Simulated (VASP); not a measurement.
# Si2SnO6 (C2/c) in VASP: electric field gradients with r2SCAN

Aim: the electric field gradients of Si2SnO6 with r2SCAN.

Everything below comes from runs of VASP 6.6.1. Logs are shortened: lines on timing, memory, paths and dates and some standing lists are left out, and cuts for length are marked.

## (1) The cell of the first run

The structure is monoclinic, space group C2/c (No. 15). The conventional cell has a = 9.701 Å, b = 8.932 Å, c = 5.356 Å, α = 90.00°, β = 109.50°, γ = 90.00°. Si (site symmetry 1) has 4 O at 1.60 to 1.67 Å within 2.1 Å. Within 2.6 Å of Sn (site symmetry 2) lie 6 O at 1.97 to 2.14 Å. O (site symmetry 1) has 2 Si at 1.61 to 1.62 Å within 2.1 Å. O (site symmetry 1) has 1 Si at 1.60 Å and 1 Sn at 1.97 Å within 2.1 Å. Within 2.2 Å of O (site symmetry 1) lie 1 Si at 1.67 Å and 2 Sn at 2.08 to 2.14 Å.

## (2) Electric field gradients, r2SCAN

File POSCAR:

```
Si2SnO6
1.0
    4.8503632038     -4.4660834100      0.0000000000
    4.8503632038      4.4660834100      0.0000000000
   -1.7878517895      0.0000000000      5.0490107657
Si Sn O
4 2 12
Direct
    0.2182472300      0.3854968800      0.7604295100
    0.6145031200      0.7817527700      0.7395704900
    0.3854968800      0.2182472300      0.2604295100
    0.7817527700      0.6145031200      0.2395704900
    0.1084349200      0.8915650800      0.7500000000
    0.8915650800      0.1084349200      0.2500000000
    0.3493363600      0.3641347800      0.5359914600
    0.6358652200      0.6506636400      0.9640085400
    0.6506636400      0.6358652200      0.4640085400
    0.3641347800      0.3493363600      0.0359914600
    0.0980931500      0.6071607100      0.8025898300
    0.3928392900      0.9019068500      0.6974101700
    0.9019068500      0.3928392900      0.1974101700
    0.6071607100      0.0980931500      0.3025898300
    0.1881534900      0.0509846000      0.1459336000
    0.9490154000      0.8118465100      0.3540664000
    0.0509846000      0.1881534900      0.6459336000
    0.8118465100      0.9490154000      0.8540664000
```

File INCAR.step1:

```
PREC = Accurate
ENCUT = 520
ISMEAR = -1
SIGMA = 0.02
LREAL = Auto
LASPH = True
NELM = 100
NBANDS = 73
GGA = PE
ALGO = Normal
EDIFF = 1E-4
LWAVE = True
LCHARG = False
```

File INCAR.step2:

```
PREC = Accurate
ENCUT = 520
EDIFF = 1E-8
ISMEAR = -1
SIGMA = 0.02
LREAL = Auto
LASPH = True
NELM = 100
ALGO = Normal
ISIF = 2
LWAVE = False
LCHARG = False
METAGGA = R2SCAN
LMIXTAU = True
LEFG = True
NBANDS = 73
ISTART = 1
```

File KPOINTS:

```
Automatic mesh
0
Gamma
  3 3 4
```

Potentials or basis: VASP PAW PBE potentials, release 64 (Si, Sn_d, O).

On the command line:

```console
$ cat potpaw_PBE.64/Si/POTCAR potpaw_PBE.64/Sn_d/POTCAR potpaw_PBE.64/O/POTCAR > POTCAR
$ cp INCAR.step1 INCAR
$ mpirun -np 1 vasp_std > vasp.out
$ cp INCAR.step2 INCAR
$ mpirun -np 1 vasp_std > vasp.out
```

OUTCAR:

```text
PREC = Accurate
   ENCUT = 520
   EDIFF = 1E-8
   ISMEAR = -1
   LREAL = Auto
   LASPH = True
   NELM = 100
   ISIF = 2
   METAGGA = R2SCAN
   ISTART = 1

 ion  position               nearest neighbor table
   1  0.218  0.385  0.760-  11 1.60  10 1.61   7 1.62  17 1.67   3 3.07   3 3.07   6 3.28   5 3.37
                             5 3.38
   2  0.615  0.782  0.740-  12 1.60   9 1.61   8 1.62  18 1.67   4 3.07   4 3.07   6 3.28   5 3.37
                             5 3.38
   3  0.385  0.218  0.260-  14 1.60   7 1.61  10 1.62  15 1.67   1 3.07   1 3.07   5 3.28   6 3.37
                             6 3.38
   4  0.782  0.615  0.240-  13 1.60   8 1.61   9 1.62  16 1.67   2 3.07   2 3.07   5 3.28   6 3.37
                             6 3.38
   5  0.108  0.892  0.750-  11 1.97  12 1.97  15 2.08  16 2.08  17 2.14  18 2.14   3 3.28   4 3.28
                             6 3.31   6 3.31   2 3.37   1 3.37   1 3.38   2 3.38
   6  0.892  0.108  0.250-  13 1.97  14 1.97  17 2.08  18 2.08  15 2.14  16 2.14   1 3.28   2 3.28
                             5 3.31   5 3.31   4 3.37   3 3.37   3 3.38   4 3.38
   7  0.349  0.364  0.536-   3 1.61   1 1.62
   8  0.636  0.651  0.964-   4 1.61   2 1.62
   9  0.651  0.636  0.464-   2 1.61   4 1.62
  10  0.364  0.349  0.036-   1 1.61   3 1.62
  11  0.098  0.607  0.803-   1 1.60   5 1.97
  12  0.393  0.902  0.697-   2 1.60   5 1.97
  13  0.902  0.393  0.197-   4 1.60   6 1.97
  14  0.607  0.098  0.303-   3 1.60   6 1.97
  15  0.188  0.051  0.146-   3 1.67   5 2.08   6 2.14
  16  0.949  0.812  0.354-   4 1.67   5 2.08   6 2.14
  17  0.051  0.188  0.646-   1 1.67   6 2.08   5 2.14
  18  0.812  0.949  0.854-   2 1.67   6 2.08   5 2.14

  LATTYP: Found a base centered monoclinic cell.
 ALAT       =     9.7007264076
 B/A-ratio  =     0.9207729859
 C/A-ratio  =     0.5521446542
 COS(beta)  =    -0.3337908178

  Lattice vectors:

 A1 = (   4.8503632038,  -4.4660834100,   0.0000000000)
 A2 = (   4.8503632038,   4.4660834100,   0.0000000000)
 A3 = (  -1.7878517895,   0.0000000000,   5.0490107657)

Analysis of symmetry for initial positions (statically):
=====================================================================
 Subroutine PRICEL returns:
 Original cell was already a primitive cell.

 Routine SETGRP: Setting up the symmetry group for a
 base centered monoclinic supercell.

 Subroutine GETGRP returns: Found  4 space group operations
 (whereof  2 operations were pure point group operations)
 out of a pool of  4 trial point group operations.

The static configuration has the point symmetry S_2 .
 The point group associated with its full space group is C_2h.

Analysis of symmetry for dynamics (positions and initial velocities):
=====================================================================
 Subroutine PRICEL returns:
 Original cell was already a primitive cell.

 Routine SETGRP: Setting up the symmetry group for a
 base centered monoclinic supercell.

 Subroutine GETGRP returns: Found  4 space group operations
 (whereof  2 operations were pure point group operations)
 out of a pool of  4 trial point group operations.

The dynamic configuration has the point symmetry S_2 .
 The point group associated with its full space group is C_2h.

 Subroutine INISYM returns: Found  4 space group operations
 (whereof  2 operations are pure point group operations),
 and found     1 'primitive' translations

----------------------------------------------------------------------------------------

                                     Primitive cell

  volume of cell :     218.7446

  direct lattice vectors                    reciprocal lattice vectors
     4.850363204 -4.466083410  0.000000000     0.103085064 -0.111954918  0.036502361
     4.850363204  4.466083410  0.000000000     0.103085064  0.111954918  0.036502361
    -1.787851789  0.000000000  5.049010766     0.000000000  0.000000000  0.198058599

  length of vectors
     6.593324217  6.593324217  5.356204228     0.156501937  0.156501937  0.198058599

[... 108 lines left out ...]
   ISYM   =      2    0-nonsym 1-usesym 2-fastsym
   POTIM  = 0.5000    time-step for ionic-motion
   TEBEG  =    0.0;   TEEND  =   0.0 temperature during run
   PSTRESS=    0.0 pullay stress
   NELECT =     116.0000    total number of electrons
   NUPDOWN=      -1.0000    fix difference up-down
   EMIN   =  10.00;   EMAX   =-10.00  energy-range for DOS
   EFERMI =   0.00;   METHOD = LEGACY
   ISMEAR =    -1;   SIGMA  =   0.02  broadening in eV -4-tet -1-fermi 0-gaus
   EFERMI_NEDOS =   21; number of points for ismear=-14 and -15
   IALGO  =     38    algorithm
   IMIX   =      4    mixing-type and parameters
     AMIX     =   0.40;   BMIX     =  1.00
     AMIX_MAG =   1.60;   BMIX_MAG =  1.00
  volume/ion in A,a.u.               =      12.15        82.01
  Fermi-wavevector in a.u.,A,eV,Ry     =   1.325099  2.504074 23.890302  1.755888
  Thomas-Fermi vector in A             =   2.454585
   LORBIT       =      0    0 simple, 1 ext, 2 COOP (PROOUT), +10 PAW based schemes
   METAGGA = R2SCAN    functional components
   LHFCALC =     F    Hartree Fock is set to
   AEXX    =    0.0000 exact exchange contribution
   IVDW    =     0    specifies the selected vdW correction
   LEPSILON=     F    determine dielectric tensor
   LRPA    =     F    only Hartree local field effects (RPA)
 non-spin polarized calculation
  energy-cutoff  :      520.00
  volume of cell :      218.74
 maximum number of plane-waves:      5911
 NGX is ok and might be reduce to    50
   NGX = 25   NGY = 25   NGZ = 19

 number of electron     116.0000029 magnetization

 Free energy of the ion-electron system (eV)
  ---------------------------------------------------
  ext. energy  EPLUGINS =         0.00000000
  ---------------------------------------------------
  free energy    TOTEN  =      -202.92251968 eV

  energy without entropy =     -202.92251968  energy(sigma->0) =     -202.92251968

 E-fermi :   2.9655     XC(G=0): -10.5831

 val. band max:        2.4706846995   @ k =  -0.3333   0.3333   0.0000
 cond. band min:       6.5899008801   @ k =   0.0000   0.0000   0.0000
 fundamental gap:      4.1192161806
 Fermi energy:         2.9654975235

 k-point     1 :       0.0000    0.0000    0.0000
  band No.  band energies     occupation
      1     -18.8625      2.00000
      2     -18.6880      2.00000
      3     -18.6640      2.00000
      4     -18.3657      2.00000
      5     -17.9840      2.00000
      6     -17.9508      2.00000
[... 1011 lines left out ...]
     69      13.8660      0.00000
     70      13.8660      0.00000
 [bands above 70 left out]

------------------------ aborting loop because EDIFF is reached ----------------------------------------

  FORCE on cell =-STRESS in cart. coord.  units (eV):
  Direction    XX          YY          ZZ          XY          YZ          ZX
  --------------------------------------------------------------------------------------
  -------------------------------------------------------------------------------------
  Total        0.4019095      0.3269889      0.4637028      0.0000000      0.0000000     -0.0083818
  in kB        2.9437535      2.3950040      3.3963535      0.0000000      0.0000000     -0.0613916
  external PRESSURE =       2.9117037 kB  Pullay stress =       0.0000000 kB

 VOLUME and BASIS-vectors are now :
 -----------------------------------------------------------------------------
  energy-cutoff  :      520.00
  volume of cell :      218.74
      direct lattice vectors                 reciprocal lattice vectors
     4.850363204 -4.466083410  0.000000000     0.103085064 -0.111954918  0.036502361
     4.850363204  4.466083410  0.000000000     0.103085064  0.111954918  0.036502361
    -1.787851789  0.000000000  5.049010766     0.000000000  0.000000000  0.198058599

 POSITION                                       TOTAL-FORCE (eV/Angst)
 -----------------------------------------------------------------------------------
      1.56884      0.74695      3.83942         0.000833      0.002131      0.014995
      5.45011      0.74695      3.73410        -0.000833      0.002131     -0.014995
      2.46277     -0.74695      1.31491         0.000833     -0.002131      0.014995
      6.34403     -0.74695      1.20959        -0.000833     -0.002131     -0.014995
      3.50947      3.49752      3.78676        -0.000000     -0.002687      0.000000
      4.40340     -3.49752      1.26225        -0.000000      0.002687     -0.000000
[... 10 lines left out ...]
      0.00507      0.61261      3.26133         0.001268      0.017928      0.000985
      7.01388      0.61261      4.31219        -0.001268      0.017928     -0.000985
 -----------------------------------------------------------------------------------
    total drift:                               -0.000000     -0.000000     -0.000000

  FREE ENERGIE OF THE ION-ELECTRON SYSTEM (eV)
  ---------------------------------------------------
  free  energy   TOTEN  =      -202.9225196818 eV

  energy  without entropy=     -202.9225196818  energy(sigma->0) =     -202.92251968

 Electric field gradients (V/A^2)
---------------------------------------------------------------------
 ion       V_xx      V_yy      V_zz      V_xy      V_xz      V_yz
---------------------------------------------------------------------
   1      22.557   -16.221    -6.336   -16.479     7.698    -2.052
   2      22.557   -16.221    -6.336    16.479     7.698     2.052
   3      22.557   -16.221    -6.336    16.479     7.698     2.052
   4      22.557   -16.221    -6.336   -16.479     7.698    -2.052
   5     -45.661     5.987    39.674    -0.000    -1.767    -0.000
   6     -45.661     5.987    39.674     0.000    -1.767    -0.000
[... 10 lines left out ...]
  17      21.166   -40.876    19.710    47.223    32.383   -37.405
  18      21.166   -40.876    19.710   -47.223    32.383    37.405
---------------------------------------------------------------------

 Electric field gradients after diagonalization (V/A^2)
 (convention: |V_zz| > |V_xx| > |V_yy|)
----------------------------------------------------------------------
 ion       V_xx      V_yy      V_zz     asymmetry (V_yy - V_xx)/ V_zz
----------------------------------------------------------------------
   1     -22.314    -8.017    30.331       0.471
   2     -22.314    -8.017    30.331       0.471
   3     -22.314    -8.017    30.331       0.471
   4     -22.314    -8.017    30.331       0.471
   5      39.710     5.987   -45.698       0.738
   6      39.710     5.987   -45.698       0.738
[... 10 lines left out ...]
  17      54.238    33.916   -88.153       0.231
  18      54.238    33.916   -88.153       0.231
----------------------------------------------------------------------

           NMR quadrupolar parameters

 Cq : quadrupolar parameter    Cq=e*Q*V_zz/h
 eta: asymmetry parameters     (V_yy - V_xx)/ V_zz
 Q  : nuclear electric quadrupole moment in mb (millibarn)
----------------------------------------------------------------------
 ion       Cq(MHz)       eta       Q (mb)
----------------------------------------------------------------------
   1       0.073       0.471       1.000
   2       0.073       0.471       1.000
   3       0.073       0.471       1.000
   4       0.073       0.471       1.000
   5      -0.110       0.738       1.000
   6      -0.110       0.738       1.000
[... 10 lines left out ...]
  17      -0.213       0.231       1.000
  18      -0.213       0.231       1.000
----------------------------------------------------------------------
```

Wall time 29 min (1 thread of Intel Xeon Platinum 8259CL at 2.50GHz (Skylake/Cascade Lake), shared host); peak memory 0.4 GiB.

Results:

- Free energy: -202.9225 eV
- Pressure: 0.3 GPa
- Largest force: 0.026 eV/Å
- Band gap on the k mesh: 4.12 eV, indirect (least direct gap 4.18 eV)

Forces on the atoms (eV/Å):
```
Si   0.001  0.002  0.015
Si  -0.001  0.002 -0.015
Si   0.001 -0.002  0.015
Si  -0.001 -0.002 -0.015
Sn   0.000 -0.003  0.000
Sn   0.000  0.003  0.000
O    0.014 -0.011  0.018
O   -0.014 -0.011 -0.018
O   -0.014  0.011 -0.018
O    0.014  0.011  0.018
O   -0.008  0.011  0.010
O    0.008  0.011 -0.010
O    0.008 -0.011 -0.010
O   -0.008 -0.011  0.010
O    0.001 -0.018  0.001
O   -0.001 -0.018 -0.001
O    0.001  0.018  0.001
O   -0.001  0.018 -0.001
```

Electric field gradients, principal values (V/Å²):
```csv
atom,least,middle,greatest (by size)
1 Si,-8.017,-22.314,30.331
2 Si,-8.017,-22.314,30.331
3 Si,-8.017,-22.314,30.331
4 Si,-8.017,-22.314,30.331
5 Sn,5.987,39.710,-45.698
6 Sn,5.987,39.710,-45.698
7 O,-35.246,-53.750,88.997
8 O,-35.246,-53.750,88.997
9 O,-35.246,-53.750,88.997
10 O,-35.246,-53.750,88.997
11 O,-34.379,-62.070,96.449
12 O,-34.379,-62.070,96.449
13 O,-34.379,-62.070,96.449
14 O,-34.379,-62.070,96.449
15 O,33.916,54.238,-88.153
16 O,33.916,54.238,-88.153
17 O,33.916,54.238,-88.153
18 O,33.916,54.238,-88.153
```

Caveat: without QUAD_EFG the Cq values of the log hold for a quadrupole moment of 1 mb, not for the nuclei; the PAW data sets were made with another functional, which shifts forces and pressure a little; spin-orbit coupling is left out, which moves the levels of the heavy elements.
